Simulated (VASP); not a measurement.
# H5CS2 in VASP: further runs, part 2 of 2

VASP 6.6.1. Earlier steps stand in the parts before.

## (3) Single point, r2SCAN+D3(BJ)

Contents of POSCAR:

```
H5CS2
1.0
    5.7120000000      0.0000000000      0.0000000000
    0.0000000000      5.7120000000      0.0000000000
    0.0000000000      0.0000000000     19.2840000000
H S C
10 4 2
Direct
    0.7505602241      0.7500350140      0.0736517320
    0.2505252101      0.7496673669      0.0740458411
    0.2510504202      0.2519607843      0.0744814354
    0.7495098039      0.2504551821      0.0738280440
    0.7453431373      0.2481792717      0.2047033810
    0.2493172269      0.2513655462      0.2022246422
    0.2483368347      0.7469537815      0.2020120307
    0.7544292717      0.7425945378      0.2038892346
    0.8741596639      0.6657212885      0.4020794441
    0.5058123249      0.1821603641      0.4022246422
    0.0000000000      0.0000000000      0.0518564613
    0.5000000000      0.5000000000      0.0518564613
    0.0001575630      0.5001225490      0.2035262394
    0.4999124650      0.0001750700      0.2035366107
    0.7556722689      0.5118697479      0.4140945862
    0.6239670868      0.3365196078      0.4139701307
```

Contents of INCAR.step1:

```
PREC     = Accurate       # precision mode
ENCUT    = 520            # plane-wave cutoff, eV
ISMEAR   = -1             # smearing method
SIGMA    = 0.05           # smearing width, eV
LREAL    = Auto         
LASPH    = True           # aspherical terms in the spheres
NELM     = 100            # most SCF steps
NBANDS   = 35             # bands
GGA      = PE             # functional
ALGO     = Normal         # electronic algorithm
EDIFF    = 1E-4           # SCF threshold, eV
LWAVE    = True           # write WAVECAR
LCHARG   = False          # write CHGCAR
```

Contents of INCAR.step2:

```
PREC     = Accurate       # precision mode
ENCUT    = 520            # plane-wave cutoff, eV
EDIFF    = 1E-7           # SCF threshold, eV
ISMEAR   = -1             # smearing method
SIGMA    = 0.05           # smearing width, eV
LREAL    = Auto         
LASPH    = True           # aspherical terms in the spheres
NELM     = 100            # most SCF steps
ALGO     = Normal         # electronic algorithm
ISIF     = 2              # what is computed and relaxed
LWAVE    = False          # write WAVECAR
LCHARG   = False          # write CHGCAR
METAGGA  = R2SCAN         # meta-GGA
LMIXTAU  = True         
IVDW     = 12             # dispersion correction
VDW_S6   = 1.0          
VDW_S8   = 0.78981345   
VDW_A1   = 0.49484001   
VDW_A2   = 5.73083694   
NBANDS   = 35             # bands
ISTART   = 1
```

Contents of KPOINTS:

```
regular mesh
0
Gamma
  2 2 1
```

Potentials or basis: VASP PAW PBE potentials, release 64 (H, S, C).

The run is started by

```console
cat potpaw_PBE.64/H/POTCAR potpaw_PBE.64/S/POTCAR potpaw_PBE.64/C/POTCAR > POTCAR
cp INCAR.step1 INCAR
mpirun -np 1 vasp_std > vasp.out
cp INCAR.step2 INCAR
mpirun -np 1 vasp_std > vasp.out
```

OUTCAR:

```text
PREC = Accurate
   ENCUT = 520
   EDIFF = 1E-7
   ISMEAR = -1
   LREAL = Auto
   LASPH = True
   NELM = 100
   ISIF = 2
   METAGGA = R2SCAN
   IVDW = 12
   ISTART = 1
 IVDW          = 12

 ion  position               nearest neighbor table
   1  0.751  0.750  0.074-
   2  0.251  0.750  0.074-
[... 366 lines left out ...]
  --------------------------------------------------------------------------------------
  -------------------------------------------------------------------------------------
  Total     -32.35090   -35.22187    -2.22985    -4.95135    -0.05409     0.07831
  in kB     -82.38030   -89.69114    -5.67823   -12.60842    -0.13774     0.19941
  external pressure =      -59.25 kB  Pullay stress =        0.00 kB

 VOLUME and BASIS-vectors are now :
 -----------------------------------------------------------------------------
  energy-cutoff  :      520.00
  volume of cell :      629.18
      direct lattice vectors                 reciprocal lattice vectors
     5.712000000  0.000000000  0.000000000     0.175070028  0.000000000  0.000000000
     0.000000000  5.712000000  0.000000000     0.000000000  0.175070028  0.000000000
     0.000000000  0.000000000 19.284000000     0.000000000  0.000000000  0.051856461

 POSITION                                       TOTAL-FORCE (eV/Angst)
 -----------------------------------------------------------------------------------
      4.28720      4.28420      1.42030         0.081826      0.088769     -0.183784
      1.43100      4.28210      1.42790         0.027665     -0.007445     -0.185400
      1.43400      1.43920      1.43630         0.123608      0.108858     -0.201154
      4.28120      1.43060      1.42370         0.006319      0.005528     -0.189995
      4.25740      1.41760      3.94750        -0.505513     -0.544720      0.016247
      1.42410      1.43580      3.89970         0.360142     -0.379463      0.060474
[... 8 lines left out ...]
      4.31640      2.92380      7.98540        -1.454339     -2.009489     -0.864633
      3.56410      1.92220      7.98300         1.461676      1.998423     -0.824357
 -----------------------------------------------------------------------------------
    total drift:                                0.006694     -0.002955     -0.005882

  FREE ENERGIE OF THE ION-ELECTRON SYSTEM (eV)
  ---------------------------------------------------
  free  energy   TOTEN  =       -71.3838667823 eV

  energy  without entropy=      -71.3144036176  energy(sigma->0) =      -71.34913520
```

It took 17 min on 1 thread of Intel Xeon Platinum 8488C (Sapphire Rapids), shared host; peak memory 0.63 GiB.

What came out:

* Free energy: -71.3839 eV
* Largest force: 2.627 eV/Å
* Band gap on the k mesh: none (metal or under the smearing width)
* Dispersion energy per atom: -0.029 eV

Forces in eV/Å, atoms in the order of the input:
```
H    0.082  0.089 -0.184
H    0.028 -0.007 -0.185
H    0.124  0.109 -0.201
H    0.006  0.006 -0.190
H   -0.506 -0.545  0.016
H    0.360 -0.379  0.060
H   -0.505 -0.470  0.074
H    0.547 -0.494  0.012
H   -1.267 -1.657  0.810
H    1.263  1.659  0.790
S   -0.129 -0.080  0.558
S   -0.108 -0.077  0.562
S    0.033  0.933 -0.225
S    0.064  0.925 -0.209
C   -1.454 -2.009 -0.865
C    1.462  1.998 -0.824
```

Levels at points of the mesh, in eV from the Fermi level:
```csv
k point,band 17,band 18,band 19,band 20,band 21,band 22,band 23,band 24,band 25,band 26
"(0.00, 0.00, 0.00)",-0.47,-0.36,-0.35,-0.16,-0.16,-0.13,0.27,0.96,1.63,5.67
"(0.50, 0.00, 0.00)",-0.57,-0.51,-0.46,-0.08,-0.05,3.42,3.47,3.89,3.95,4.23
"(0.00, 0.50, 0.00)",-0.56,-0.51,-0.45,-0.07,-0.06,3.40,3.49,3.87,3.98,4.24
"(0.50, 0.50, 0.00)",-0.52,-0.30,-0.30,-0.28,-0.24,0.32,0.39,1.06,1.08,5.73
```

Caveat: the k mesh is coarse (spacing up to 0.55 Å⁻¹), so the values aren't converged; the standard files for N, O and F lose accuracy on very short bonds; the PAW data sets were made with another functional, which shifts forces and pressure a little.

## (4) Single point, r2SCAN+D3(BJ)

Contents of POSCAR:

```
H5CS2
1.0
    5.7120000000      0.0000000000      0.0000000000
    0.0000000000      5.7120000000      0.0000000000
    0.0000000000      0.0000000000     19.2840000000
H S C
10 4 2
Direct
    0.7649859944      0.7648109244      0.0276031944
    0.2532563025      0.7476540616      0.0280128604
    0.2692752101      0.2695203081      0.0286143954
    0.7498424370      0.2502976190      0.0276291226
    0.6994397759      0.1979691877      0.1556679112
    0.2758228291      0.2200805322      0.1525461523
    0.2081932773      0.7043067227      0.1526291226
    0.8026785714      0.6915791317      0.1543974279
    0.8434698880      0.6241071429      0.3786869944
    0.5363445378      0.2233893557      0.3786818088
    0.0000000000      0.0000000000      0.0518564613
    0.5000000000      0.5000000000      0.0518564613
    0.0003851541      0.5028186275      0.2059531218
    0.5000175070      0.0029061625      0.2059790500
    0.7556722689      0.5117822129      0.4126892761
    0.6239495798      0.3366246499      0.4125440780
```

Contents of INCAR.step1:

```
PREC = Accurate ; ENCUT = 520
ISMEAR = -1 ; SIGMA = 0.05
LREAL = Auto ; LASPH = True
NELM = 100 ; NBANDS = 35
GGA = PE ; ALGO = Normal
EDIFF = 1E-4 ; LWAVE = True
LCHARG = False
```

Contents of INCAR.step2:

```
PREC = Accurate ; ENCUT = 520
EDIFF = 1E-6 ; ISMEAR = -1
SIGMA = 0.05 ; LREAL = Auto
LASPH = True ; NELM = 100
ALGO = Normal ; ISIF = 2
LWAVE = False ; LCHARG = False
METAGGA = R2SCAN ; LMIXTAU = True
IVDW = 12 ; VDW_S6 = 1.0
VDW_S8 = 0.78981345 ; VDW_A1 = 0.49484001
VDW_A2 = 5.73083694 ; NBANDS = 35
ISTART = 1
```

KPOINTS is that of step 3.

Potentials or basis: VASP PAW PBE potentials, release 64 (H, S, C).

The run is started by

```console
cat potpaw_PBE.64/H/POTCAR potpaw_PBE.64/S/POTCAR potpaw_PBE.64/C/POTCAR > POTCAR
cp INCAR.step1 INCAR
mpirun -np 1 vasp_std > vasp.out
cp INCAR.step2 INCAR
mpirun -np 1 vasp_std > vasp.out
```

OUTCAR:

```text
PREC = Accurate
   ENCUT = 520
   EDIFF = 1E-6
   ISMEAR = -1
   LREAL = Auto
   LASPH = True
   NELM = 100
   ISIF = 2
   METAGGA = R2SCAN
   IVDW = 12
   ISTART = 1
 IVDW          = 12

 ion  position               nearest neighbor table
   1  0.765  0.765  0.028-
   2  0.253  0.748  0.028-
   3  0.269  0.270  0.029-
   4  0.750  0.250  0.028-
   5  0.699  0.198  0.156-
   6  0.276  0.220  0.153-
   7  0.208  0.704  0.153-
   8  0.803  0.692  0.154-
   9  0.843  0.624  0.379-  15 1.05
  10  0.536  0.223  0.379-  16 1.05
  11  0.000  0.000  0.052-
  12  0.500  0.500  0.052-
  13  0.000  0.503  0.206-
  14  0.500  0.003  0.206-
  15  0.756  0.512  0.413-   9 1.05  16 1.25
  16  0.624  0.337  0.413-  10 1.05  15 1.25

  LATTYP: Found a simple tetragonal cell.
 ALAT       =     5.7120000000
 C/A-ratio  =     3.3760504202

  Lattice vectors:

 A1 = (   5.7120000000,   0.0000000000,   0.0000000000)
 A2 = (   0.0000000000,   5.7120000000,   0.0000000000)
 A3 = (   0.0000000000,   0.0000000000,  19.2840000000)

Analysis of symmetry for initial positions (statically):
=====================================================================
 Subroutine PRICEL returns:
 Original cell was already a primitive cell.

 Routine SETGRP: Setting up the symmetry group for a
 simple tetragonal supercell.

 Subroutine GETGRP returns: Found  1 space group operations
 (whereof  1 operations were pure point group operations)
 out of a pool of 16 trial point group operations.

The static configuration has the point symmetry C_1 .

Analysis of symmetry for dynamics (positions and initial velocities):
=====================================================================
 Subroutine PRICEL returns:
[... 136 lines left out ...]
     AMIX_MAG =   1.60;   BMIX_MAG =  1.00
  volume/ion in A,a.u.               =      39.32       265.37
  Fermi-wavevector in a.u.,A,eV,Ry     =   0.664100  1.254967  6.000560  0.441029
  Thomas-Fermi vector in A             =   1.737683
   LORBIT       =      0    0 simple, 1 ext, 2 COOP (PROOUT), +10 PAW based schemes
   METAGGA = R2SCAN    functional components
   LHFCALC =     F    Hartree Fock is set to
   AEXX    =    0.0000 exact exchange contribution
   IVDW    =    12    specifies the selected vdW correction
   LEPSILON=     F    determine dielectric tensor
   LRPA    =     F    only Hartree local field effects (RPA)
 non-spin polarized calculation
  energy-cutoff  :      520.00
  volume of cell :      629.18
 maximum number of plane-waves:     16982
   NGX = 21   NGY = 21   NGZ = 71

 number of electron      41.9999990 magnetization

 Free energy of the ion-electron system (eV)
  ---------------------------------------------------
  ext. energy  EPLUGINS =         0.00000000
  ---------------------------------------------------
  free energy    TOTEN  =       -70.89766571 eV

  energy without entropy =      -70.84788035  energy(sigma->0) =      -70.87277303

 E-fermi :  -5.0054     XC(G=0):  -3.4734

 val. band max:       -5.0897062701   @ k =   0.5000   0.5000   0.0000
 cond. band min:      -4.9839555165   @ k =   0.0000   0.0000   0.0000
 fundamental gap:      0.1057507536
 Fermi energy:        -5.0053905603

 k-point     1 :       0.0000    0.0000    0.0000
  band No.  band energies     occupation
      1     -17.7713      2.00000
      2     -17.3218      2.00000
      3     -16.7000      2.00000
      4     -16.4727      2.00000
      5     -16.2208      2.00000
      6     -12.6607      2.00000
[... 133 lines left out ...]
     32       3.1943      0.00000
     33       3.5639      0.00000
 [bands above 33 left out]

------------------------ aborting loop because EDIFF is reached ----------------------------------------

 Edisp (eV)   -0.45540

 E8    (eV) :    -0.1004

  FORCE on cell =-STRESS in cart. coord.  units (eV):
  Direction    XX          YY          ZZ          XY          YZ          ZX
  --------------------------------------------------------------------------------------
  -------------------------------------------------------------------------------------
  Total     -25.32609   -26.46551    -9.83283    -0.74934     6.08778    -1.17590
  in kB     -64.49190   -67.39340   -25.03891    -1.90816    15.50229    -2.99437
  external pressure =      -52.31 kB  Pullay stress =        0.00 kB

 VOLUME and BASIS-vectors are now :
 -----------------------------------------------------------------------------
  energy-cutoff  :      520.00
  volume of cell :      629.18
      direct lattice vectors                 reciprocal lattice vectors
     5.712000000  0.000000000  0.000000000     0.175070028  0.000000000  0.000000000
     0.000000000  5.712000000  0.000000000     0.000000000  0.175070028  0.000000000
     0.000000000  0.000000000 19.284000000     0.000000000  0.000000000  0.051856461

 POSITION                                       TOTAL-FORCE (eV/Angst)
 -----------------------------------------------------------------------------------
      4.36960      4.36860      0.53230         1.390423      1.403460      0.526275
      1.44660      4.27060      0.54020         0.210450     -0.007047      0.346570
      1.53810      1.53950      0.55180         1.488412      1.478111      0.505015
      4.28310      1.42970      0.53280         0.179680      0.024991      0.362771
      3.99520      1.13080      3.00190        -1.806795     -2.107951      1.920032
      1.57550      1.25710      2.94170         1.234654     -1.509211      1.728024
[... 8 lines left out ...]
      4.31640      2.92330      7.95830        -3.152133     -4.188304     -0.358144
      3.56400      1.92280      7.95550         3.136174      4.161010     -0.367194
 -----------------------------------------------------------------------------------
    total drift:                                0.008170     -0.002958      0.004754

  FREE ENERGIE OF THE ION-ELECTRON SYSTEM (eV)
  ---------------------------------------------------
  free  energy   TOTEN  =       -71.3530653368 eV

  energy  without entropy=      -71.3032799769  energy(sigma->0) =      -71.32817266
```

OUTCAR.step1:

```text
PREC = Accurate
   ENCUT = 520
   ISMEAR = -1
   LREAL = Auto
   LASPH = True
[... 390 lines left out ...]
      3.99520      1.13080      3.00190        -1.707499     -1.986765      1.818222
      1.57550      1.25710      2.94170         1.148897     -1.398854      1.597679
[... 8 lines left out ...]
      4.31640      2.92330      7.95830        -2.763303     -3.671615     -0.152147
      3.56400      1.92280      7.95550         2.745724      3.645743     -0.160218
 -----------------------------------------------------------------------------------
    total drift:                                0.007767     -0.001965      0.004750

  FREE ENERGIE OF THE ION-ELECTRON SYSTEM (eV)
  ---------------------------------------------------
  free  energy   TOTEN  =       -54.4902146079 eV

  energy  without entropy=      -54.4375107142  energy(sigma->0) =      -54.46386266
```

Run time: 15 min. Hardware: 1 thread of Intel Xeon Platinum 8488C (Sapphire Rapids), shared host; peak memory 0.62 GiB.

What came out:

```yaml
Free_energy: -71.3531 eV
Largest_force: 5.474 eV/Å
Band_gap_on_the_k_mesh: 0.11 eV, indirect (least direct gap 0.12 eV)
Dispersion_energy_per_atom: -0.028 eV
```

Forces in eV/Å, atoms in the order of the input:
```
H    1.390  1.403  0.526
H    0.210 -0.007  0.347
H    1.488  1.478  0.505
H    0.180  0.025  0.363
H   -1.807 -2.108  1.920
H    1.235 -1.509  1.728
H   -1.507 -1.784  1.914
H    1.746 -2.019  1.981
H    1.025  1.316  0.316
H   -0.998 -1.290  0.338
S   -1.626 -1.459 -0.762
S   -1.659 -1.443 -0.800
S    0.099  3.713 -4.021
S    0.239  3.711 -3.630
C   -3.152 -4.188 -0.358
C    3.136  4.161 -0.367
```

Levels at points of the mesh, in eV from the valence-band top:
```tsv
k point	band 18	band 19	band 20	band 21	band 22	band 23	band 24	band 25
(0.00, 0.00, 0.00)	-0.35	-0.23	-0.21	-0.02	0.11	1.43	2.08	3.28
(0.50, 0.00, 0.00)	-0.35	-0.26	-0.23	-0.17	2.90	3.36	3.40	3.50
(0.00, 0.50, 0.00)	-0.29	-0.25	-0.20	-0.13	2.99	3.17	3.40	3.50
(0.50, 0.50, 0.00)	-0.31	-0.18	-0.03	0.00	0.87	1.10	2.41	2.65
```

Caveat: the k mesh is coarse (spacing up to 0.55 Å⁻¹), so the values aren't converged; the standard files for N, O and F lose accuracy on very short bonds; the PAW data sets were made with another functional, which shifts forces and pressure a little. r2SCAN opens gaps a little over a GGA but as a rule still falls short of measured ones.
